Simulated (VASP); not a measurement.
# PNF2 (Cmc2_1) in VASP: single point with r2SCAN

Aim: the single point of PNF2 with r2SCAN.

Everything below comes from runs of VASP 6.6.1. Logs are shortened: lines on timing, memory, paths and dates and some standing lists are left out, and cuts for length are marked.

### 1 Starting point

The structure is orthorhombic, space group Cmc2_1 (No. 36). The conventional cell has a = 8.688 Å, b = 5.344 Å, c = 4.934 Å, α = 90.00°, β = 90.00°, γ = 90.00°. P (site symmetry m) is surrounded by 2 F at 1.54 Å and 2 N at 1.55 Å. Around N (site symmetry m) lie 2 P at 1.55 Å. F (site symmetry 1) is surrounded by 1 P at 1.54 Å.

The cell comes from a database or a generator and needn't be the stable form of this composition.

### 2 Single point, r2SCAN

POSCAR

```
PNF2
1.0
    4.3438056410     -2.6717893035      0.0000000000
    4.3438056410      2.6717893035      0.0000000000
    0.0000000000      0.0000000000      4.9335330996
P N F
2 2 4
Direct
    0.1388327905      0.8611672095      0.5040020834
    0.8611672095      0.1388327905      0.0040020834
    0.0936424422      0.9063575578      0.1926471197
    0.9063575578      0.0936424422      0.6926471197
    0.8182537381      0.4513860624      0.0711768985
    0.1817462619      0.5486139376      0.5711768985
    0.5486139376      0.1817462619      0.0711768985
    0.4513860624      0.8182537381      0.5711768985
```

INCAR.step1

```
SYSTEM = PNF2
  PREC = Accurate
  ENCUT = 520
  ISMEAR = 0
  SIGMA = 0.02
  LREAL = .False.
  LASPH = .True.
  NELM = 100
  NBANDS = 34
  GGA = PE
  ALGO = Normal
  EDIFF = 1E-4
  LWAVE = .True.
  LCHARG = .False.
```

INCAR.step2

```
SYSTEM = PNF2
  PREC = Accurate
  ENCUT = 520
  EDIFF = 1E-6
  ISMEAR = 0
  SIGMA = 0.02
  LREAL = .False.
  LASPH = .True.
  NELM = 100
  ALGO = Normal
  ISIF = 2
  LWAVE = .False.
  LCHARG = .True.
  METAGGA = R2SCAN
  LMIXTAU = .True.
  LELF = .True.
  LVHAR = .True.
  NBANDS = 34
  ISTART = 1
```

KPOINTS

```
Automatic mesh
0
Gamma
  6 6 6
  0 0 0
```

Potentials or basis: VASP PAW PBE potentials, release 64 (P, N, F).

Run with:

```console
> cat potpaw_PBE.64/P/POTCAR potpaw_PBE.64/N/POTCAR potpaw_PBE.64/F/POTCAR > POTCAR
> cp INCAR.step1 INCAR
> mpirun -np 1 vasp_std > vasp.out
> cp INCAR.step2 INCAR
> mpirun -np 1 vasp_std > vasp.out
```

OUTCAR:

```text
SYSTEM = PNF2
   PREC = Accurate
   ENCUT = 520
   EDIFF = 1E-6
   ISMEAR = 0
   LREAL = .False.
   LASPH = .True.
   NELM = 100
   ISIF = 2
   METAGGA = R2SCAN
   ISTART = 1

 ion  position               nearest neighbor table
   1  0.139  0.861  0.504-   6 1.54   8 1.54   4 1.55   3 1.55   2 2.88   2 2.88
   2  0.861  0.139  0.004-   5 1.54   7 1.54   3 1.55   4 1.55   1 2.88   1 2.88
   3  0.094  0.906  0.193-   2 1.55   1 1.55
   4  0.906  0.094  0.693-   1 1.55   2 1.55
   5  0.818  0.451  0.071-   2 1.54
   6  0.182  0.549  0.571-   1 1.54
   7  0.549  0.182  0.071-   2 1.54
   8  0.451  0.818  0.571-   1 1.54

  LATTYP: Found a base centered orthorhombic cell.
 ALAT       =     5.3435786070
 B/A-ratio  =     1.6258039641
 C/A-ratio  =     0.9232638766

  Lattice vectors:

 A1 = (  -4.3438056410,  -2.6717893035,   0.0000000000)
 A2 = (   4.3438056410,  -2.6717893035,   0.0000000000)
 A3 = (   0.0000000000,   0.0000000000,   4.9335330996)

Analysis of symmetry for initial positions (statically):
=====================================================================
 Subroutine PRICEL returns:
 Original cell was already a primitive cell.

 Routine SETGRP: Setting up the symmetry group for a
 base centered orthorhombic supercell.

 Subroutine GETGRP returns: Found  4 space group operations
 (whereof  2 operations were pure point group operations)
 out of a pool of  8 trial point group operations.

The static configuration has the point symmetry C_1h.
 The point group associated with its full space group is C_2v.

Analysis of symmetry for dynamics (positions and initial velocities):
=====================================================================
 Subroutine PRICEL returns:
 Original cell was already a primitive cell.

 Routine SETGRP: Setting up the symmetry group for a
 base centered orthorhombic supercell.

 Subroutine GETGRP returns: Found  4 space group operations
 (whereof  2 operations were pure point group operations)
 out of a pool of  8 trial point group operations.

The dynamic configuration has the point symmetry C_1h.
 The point group associated with its full space group is C_2v.

 Subroutine INISYM returns: Found  4 space group operations
 (whereof  2 operations are pure point group operations),
 and found     1 'primitive' translations

----------------------------------------------------------------------------------------

                                     Primitive cell

  volume of cell :     114.5145

  direct lattice vectors                    reciprocal lattice vectors
     4.343805641 -2.671789304  0.000000000     0.115106439 -0.187140505  0.000000000
     4.343805641  2.671789304  0.000000000     0.115106439  0.187140505  0.000000000
     0.000000000  0.000000000  4.933533100     0.000000000  0.000000000  0.202694495

  length of vectors
     5.099716220  5.099716220  4.933533100     0.219706761  0.219706761  0.202694495

  position of ions in fractional coordinates (direct lattice)
     0.138832790  0.861167210  0.504002083
     0.861167210  0.138832790  0.004002083
     0.093642442  0.906357558  0.192647120
     0.906357558  0.093642442  0.692647120
     0.818253738  0.451386062  0.071176898
     0.181746262  0.548613938  0.571176898
     0.548613938  0.181746262  0.071176898
     0.451386062  0.818253738  0.571176898

  ion indices of the primitive-cell ions
   primitive index   ion index
                 1           1
                 2           2
                 3           3
                 4           4
                 5           5
                 6           6
                 7           7
                 8           8

----------------------------------------------------------------------------------------

 KPOINTS: Automatic mesh

Automatic generation of k-mesh.
 Grid dimensions read from file:
 generate k-points for:    6    6    6

 Generating k-lattice:

  Cartesian coordinates                     Fractional coordinates (reciprocal lattice)
     0.019184407 -0.031190084  0.000000000     0.166666667 -0.000000000  0.000000000
     0.019184407  0.031190084  0.000000000    -0.000000000  0.166666667  0.000000000
     0.000000000  0.000000000  0.033782416     0.000000000  0.000000000  0.166666667

  Length of vectors
     0.036617794  0.036617794  0.033782416

  Shift w.r.t. Gamma in fractional coordinates (k-lattice)
     0.000000000  0.000000000  0.000000000

 Subroutine IBZKPT returns following result:
 ===========================================

 Found     52 irreducible k-points:

 Following reciprocal coordinates:
            Coordinates               Weight
  0.000000  0.000000  0.000000      1.000000
  0.166667 -0.000000  0.000000      4.000000
  0.333333  0.000000  0.000000      4.000000
  0.500000  0.000000  0.000000      2.000000
  0.166667  0.166667  0.000000      2.000000
  0.333333  0.166667  0.000000      4.000000
[... 16 lines left out ...]
  0.333333  0.333333  0.166667      4.000000
  0.500000  0.333333  0.166667      8.000000
 [... further k-points ...]
   k-points           NKPTS =     52   k-points in BZ     NKDIM =     52   number of bands    NBANDS=     34
   number of dos      NEDOS =    301   number of ions     NIONS =      8
   total plane-waves  NPLWV =  64000
   dimension x,y,z NGX =    40 NGY =   40 NGZ =   40
   dimension x,y,z NGXF=    80 NGYF=   80 NGZF=   80
   ions per type =               2   2   4
   NGX,Y,Z   is equivalent  to a cutoff of  13.04, 13.04, 13.48 a.u.
   NGXF,Y,Z  is equivalent  to a cutoff of  26.08, 26.08, 26.96 a.u.
 SYSTEM =  PNF2
   PREC   = accura    normal or accurate (medium, high low for compatibility)
   ISTART =      1    job   : 0-new  1-cont  2-samecut
   ICHARG =      0    charge: 1-file 2-atom 10-const
   ISPIN  =      1    spin polarized calculation?
   LNONCOLLINEAR =      F non collinear calculations
   LSORBIT =      F    spin-orbit coupling
   LASPH  =      T    aspherical Exc in radial PAW
   ENCUT  =  520.0 eV  38.22 Ry    6.18 a.u.   9.48  9.48  9.17*2*pi/ulx,y,z
   NELM   =    100;   NELMIN=  2; NELMDL=  0     # of ELM steps
   EDIFF  = 0.1E-05   stopping-criterion for ELM
   LREAL  =      F    real-space projection
   EDIFFG = 0.1E-04   stopping-criterion for IOM
   NSW    =      0    number of steps for IOM
   IBRION =     -1    ionic relax: 0-MD 1-quasi-New 2-CG
   NFREE  =      0    steps in history (QN), initial steepest desc. (CG)
   ISIF   =      2    stress and relaxation
   ISYM   =      2    0-nonsym 1-usesym 2-fastsym
   POTIM  = 0.5000    time-step for ionic-motion
   TEBEG  =    0.0;   TEEND  =   0.0 temperature during run
   PSTRESS=    0.0 pullay stress
   NELECT =      48.0000    total number of electrons
   NUPDOWN=      -1.0000    fix difference up-down
   EMIN   =  10.00;   EMAX   =-10.00  energy-range for DOS
   EFERMI =   0.00;   METHOD = LEGACY
   ISMEAR =     0;   SIGMA  =   0.02  broadening in eV -4-tet -1-fermi 0-gaus
   EFERMI_NEDOS =   21; number of points for ismear=-14 and -15
   IALGO  =     38    algorithm
   IMIX   =      4    mixing-type and parameters
     AMIX     =   0.40;   BMIX     =  1.00
     AMIX_MAG =   1.60;   BMIX_MAG =  1.00
  volume/ion in A,a.u.               =      14.31        96.60
  Fermi-wavevector in a.u.,A,eV,Ry     =   1.225185  2.315264 20.423413  1.501078
  Thomas-Fermi vector in A             =   2.360232
   LORBIT       =      0    0 simple, 1 ext, 2 COOP (PROOUT), +10 PAW based schemes
   METAGGA = R2SCAN    functional components
   LHFCALC =     F    Hartree Fock is set to
   AEXX    =    0.0000 exact exchange contribution
   IVDW    =     0    specifies the selected vdW correction
   LEPSILON=     F    determine dielectric tensor
   LRPA    =     F    only Hartree local field effects (RPA)
 non-spin polarized calculation
 Gauss-broadening in eV      SIGMA  =   0.02
  energy-cutoff  :      520.00
  volume of cell :      114.51
 maximum number of plane-waves:      3110
 NGX is ok and might be reduce to    40
   NGX = 19   NGY = 19   NGZ = 19

 number of electron      47.9999998 magnetization

 Free energy of the ion-electron system (eV)
  ---------------------------------------------------
  ext. energy  EPLUGINS =         0.00000000
  ---------------------------------------------------
  free energy    TOTEN  =       -64.12274414 eV

  energy without entropy =      -64.12274414  energy(sigma->0) =      -64.12274414

 E-fermi :  -0.4640     XC(G=0):  -8.8713

 val. band max:       -0.6351844720   @ k =   0.0000   0.0000   0.0000
 cond. band min:       5.8546078752   @ k =   0.0000   0.0000   0.0000
 fundamental gap:      6.4897923472
 Fermi energy:        -0.4639973033

 k-point     1 :       0.0000    0.0000    0.0000
  band No.  band energies     occupation
      1     -27.2289      2.00000
      2     -27.0860      2.00000
      3     -26.0838      2.00000
      4     -26.0697      2.00000
      5     -18.2462      2.00000
      6     -15.9827      2.00000
[... 26 lines left out ...]
     33      12.2383      0.00000
     34      12.3775      0.00000

 k-point     2 :       0.1667   -0.0000    0.0000
  band No.  band energies     occupation
      1     -27.2168      2.00000
      2     -27.0927      2.00000
      3     -26.0897      2.00000
      4     -26.0708      2.00000
      5     -18.2548      2.00000
      6     -15.9814      2.00000
[... 26 lines left out ...]
     33      11.9789      0.00000
     34      12.1466      0.00000

 k-point     3 :       0.3333    0.0000    0.0000
  band No.  band energies     occupation
      1     -27.1851      2.00000
      2     -27.1117      2.00000
      3     -26.1002      2.00000
      4     -26.0740      2.00000
      5     -18.2718      2.00000
      6     -15.9788      2.00000
[... 26 lines left out ...]
     33      11.5168      0.00000
     34      12.3927      0.00000

 k-point     4 :       0.5000    0.0000    0.0000
  band No.  band energies     occupation
      1     -27.1540      2.00000
      2     -27.1364      2.00000
      3     -26.1050      2.00000
      4     -26.0759      2.00000
      5     -18.2803      2.00000
      6     -15.9776      2.00000
[... 26 lines left out ...]
     33      11.3635      0.00000
     34      12.5651      0.00000

 k-point     5 :       0.1667    0.1667    0.0000
  band No.  band energies     occupation
      1     -27.2159      2.00000
      2     -27.0879      2.00000
      3     -26.0994      2.00000
      4     -26.0677      2.00000
      5     -18.2569      2.00000
      6     -15.9806      2.00000
[... 621 lines left out ...]
 k-point    22 :      -0.1667    0.1667    0.1667
  band No.  band energies     occupation
      1     -27.1891      2.00000
      2     -27.1126      2.00000
      3     -26.0958      2.00000
      4     -26.0718      2.00000
      5     -18.1682      2.00000
      6     -16.2499      2.00000
[... 26 lines left out ...]
     33      11.4644      0.00000
     34      11.8072      0.00000

 k-point    23 :       0.3333    0.3333    0.1667
  band No.  band energies     occupation
      1     -27.1811      2.00000
      2     -27.0968      2.00000
      3     -26.1266      2.00000
      4     -26.0686      2.00000
      5     -18.1786      2.00000
      6     -16.2473      2.00000
[... 26 lines left out ...]
     33      12.2350      0.00000
     34      12.7924      0.00000

 k-point    24 :       0.5000    0.3333    0.1667
  band No.  band energies     occupation
      1     -27.1663      2.00000
      2     -27.1048      2.00000
      3     -26.1339      2.00000
      4     -26.0686      2.00000
      5     -18.1872      2.00000
      6     -16.2489      2.00000
[... 26 lines left out ...]
     33      12.0937      0.00000
     34      12.2848      0.00000

 [... further k-points ...]

------------------------ aborting loop because EDIFF is reached ----------------------------------------

  FORCE on cell =-STRESS in cart. coord.  units (eV):
  Direction    XX          YY          ZZ          XY          YZ          ZX
  --------------------------------------------------------------------------------------
  -------------------------------------------------------------------------------------
  Total        0.0424964     -0.4637634     -1.0804314      0.0000000      0.0000000      0.0000000
  in kB        0.5945688     -6.4885310    -15.1163567      0.0000000      0.0000000      0.0000000
  external PRESSURE =      -7.0034396 kB  Pullay stress =       0.0000000 kB

 VOLUME and BASIS-vectors are now :
 -----------------------------------------------------------------------------
  energy-cutoff  :      520.00
  volume of cell :      114.51
      direct lattice vectors                 reciprocal lattice vectors
     4.343805641 -2.671789304  0.000000000     0.115106439 -0.187140505  0.000000000
     4.343805641  2.671789304  0.000000000     0.115106439  0.187140505  0.000000000
     0.000000000  0.000000000  4.933533100     0.000000000  0.000000000  0.202694495

 POSITION                                       TOTAL-FORCE (eV/Angst)
 -----------------------------------------------------------------------------------
      4.34381      1.92993      2.48651         0.000000      0.352157     -0.138965
      4.34381     -1.92993      0.01974         0.000000     -0.352157     -0.138965
      4.34381      2.17140      0.95043         0.000000      0.133057      0.095909
      4.34381     -2.17140      3.41720         0.000000     -0.133057      0.095909
      5.51507     -0.98019      0.35115         0.077292      0.068215      0.021528
      3.17254      0.98019      2.81792        -0.077292     -0.068215      0.021528
      3.17254     -0.98019      0.35115        -0.077292      0.068215      0.021528
      5.51507      0.98019      2.81792         0.077292     -0.068215      0.021528
 -----------------------------------------------------------------------------------
    total drift:                                0.000000      0.000000     -0.001235

  FREE ENERGIE OF THE ION-ELECTRON SYSTEM (eV)
  ---------------------------------------------------
  free  energy   TOTEN  =       -64.1227441438 eV

  energy  without entropy=      -64.1227441438  energy(sigma->0) =      -64.12274414
```

It took 10 min on 1 thread of Intel Xeon Platinum 8259CL at 2.50GHz (Skylake/Cascade Lake), shared host; peak memory 0.35 GiB.

Results:

```yaml
Free_energy: -64.1227 eV
Pressure: -0.7 GPa
Largest_force: 0.379 eV/Å
Band_gap_on_the_k_mesh: 6.49 eV, direct
```

Forces in eV/Å, atoms in the order of the input:
```
P    0.000  0.352 -0.139
P    0.000 -0.352 -0.139
N    0.000  0.133  0.096
N    0.000 -0.133  0.096
F    0.077  0.068  0.022
F   -0.077 -0.068  0.022
F   -0.077  0.068  0.022
F    0.077 -0.068  0.022
```

Stress tensor (GPa, compression positive):
```
 0.06  0.00  0.00
 0.00 -0.65  0.00
 0.00  0.00 -1.51
```

Caveat: the PAW data sets were made with another functional, which shifts forces and pressure a little. r2SCAN opens gaps a little over a GGA but as a rule still falls short of measured ones.
